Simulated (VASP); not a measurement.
Set up this calculation in VASP 6.6.1, as the native input.

```yaml
Task: single point
Functional: PBEsol
Potentials_or_basis: VASP PAW PBE potentials, release 64 (Li_sv, Zn)
Cutoff: 520 eV
k_mesh: 6 × 6 × 6
Occupations: methfessel-paxton, width 0.02 eV
Spin: no spin polarisation
Dipole_correction: no
Further_INCAR_settings: ALGO = Normal; EDIFF = 1e-07; NBANDS = 23
```

The structure of LiZn lies in POSCAR:

```
LiZn
1.0
    0.0000000000      3.0352122445      3.0352122445
    3.0352122445      0.0000000000      3.0352122445
    3.0352122445      3.0352122445      0.0000000000
Li Zn
2 2
Direct
    0.0000000000      0.0000000000      0.0000000000
    0.2500000000      0.2500000000      0.2500000000
    0.5000000000      0.5000000000      0.5000000000
    0.7500000000      0.7500000000      0.7500000000
```

One way to write it, as run:

INCAR

```
SYSTEM = LiZn
PREC = Accurate
ENCUT = 520
EDIFF = 1E-7
ISMEAR = 1
SIGMA = 0.02
LREAL = .FALSE.
LASPH = .TRUE.
NELM = 100
ALGO = Normal
ISIF = 2
LWAVE = .FALSE.
LCHARG = .FALSE.
GGA = PS
NBANDS = 23
```

KPOINTS

```
Automatic mesh
0
G
  6 6 6
  0 0 0
```

Potentials or basis: VASP PAW PBE potentials, release 64 (Li_sv, Zn).

Launch:

```sh
$ cat potpaw_PBE.64/Li_sv/POTCAR potpaw_PBE.64/Zn/POTCAR > POTCAR
$ mpirun -np 1 vasp_std > vasp.out
```

Results of the run:

```
Band gap on the k mesh : zero (band 15 reaches 5.78 eV, above the bottom of band 16 at 0.79 eV)
```

Run time: 16 s on 1 thread of Intel(R) Xeon(R) Platinum 8375C CPU @ 2.90GHz (Ice Lake), on a shared host, peak memory 0.17 GiB.
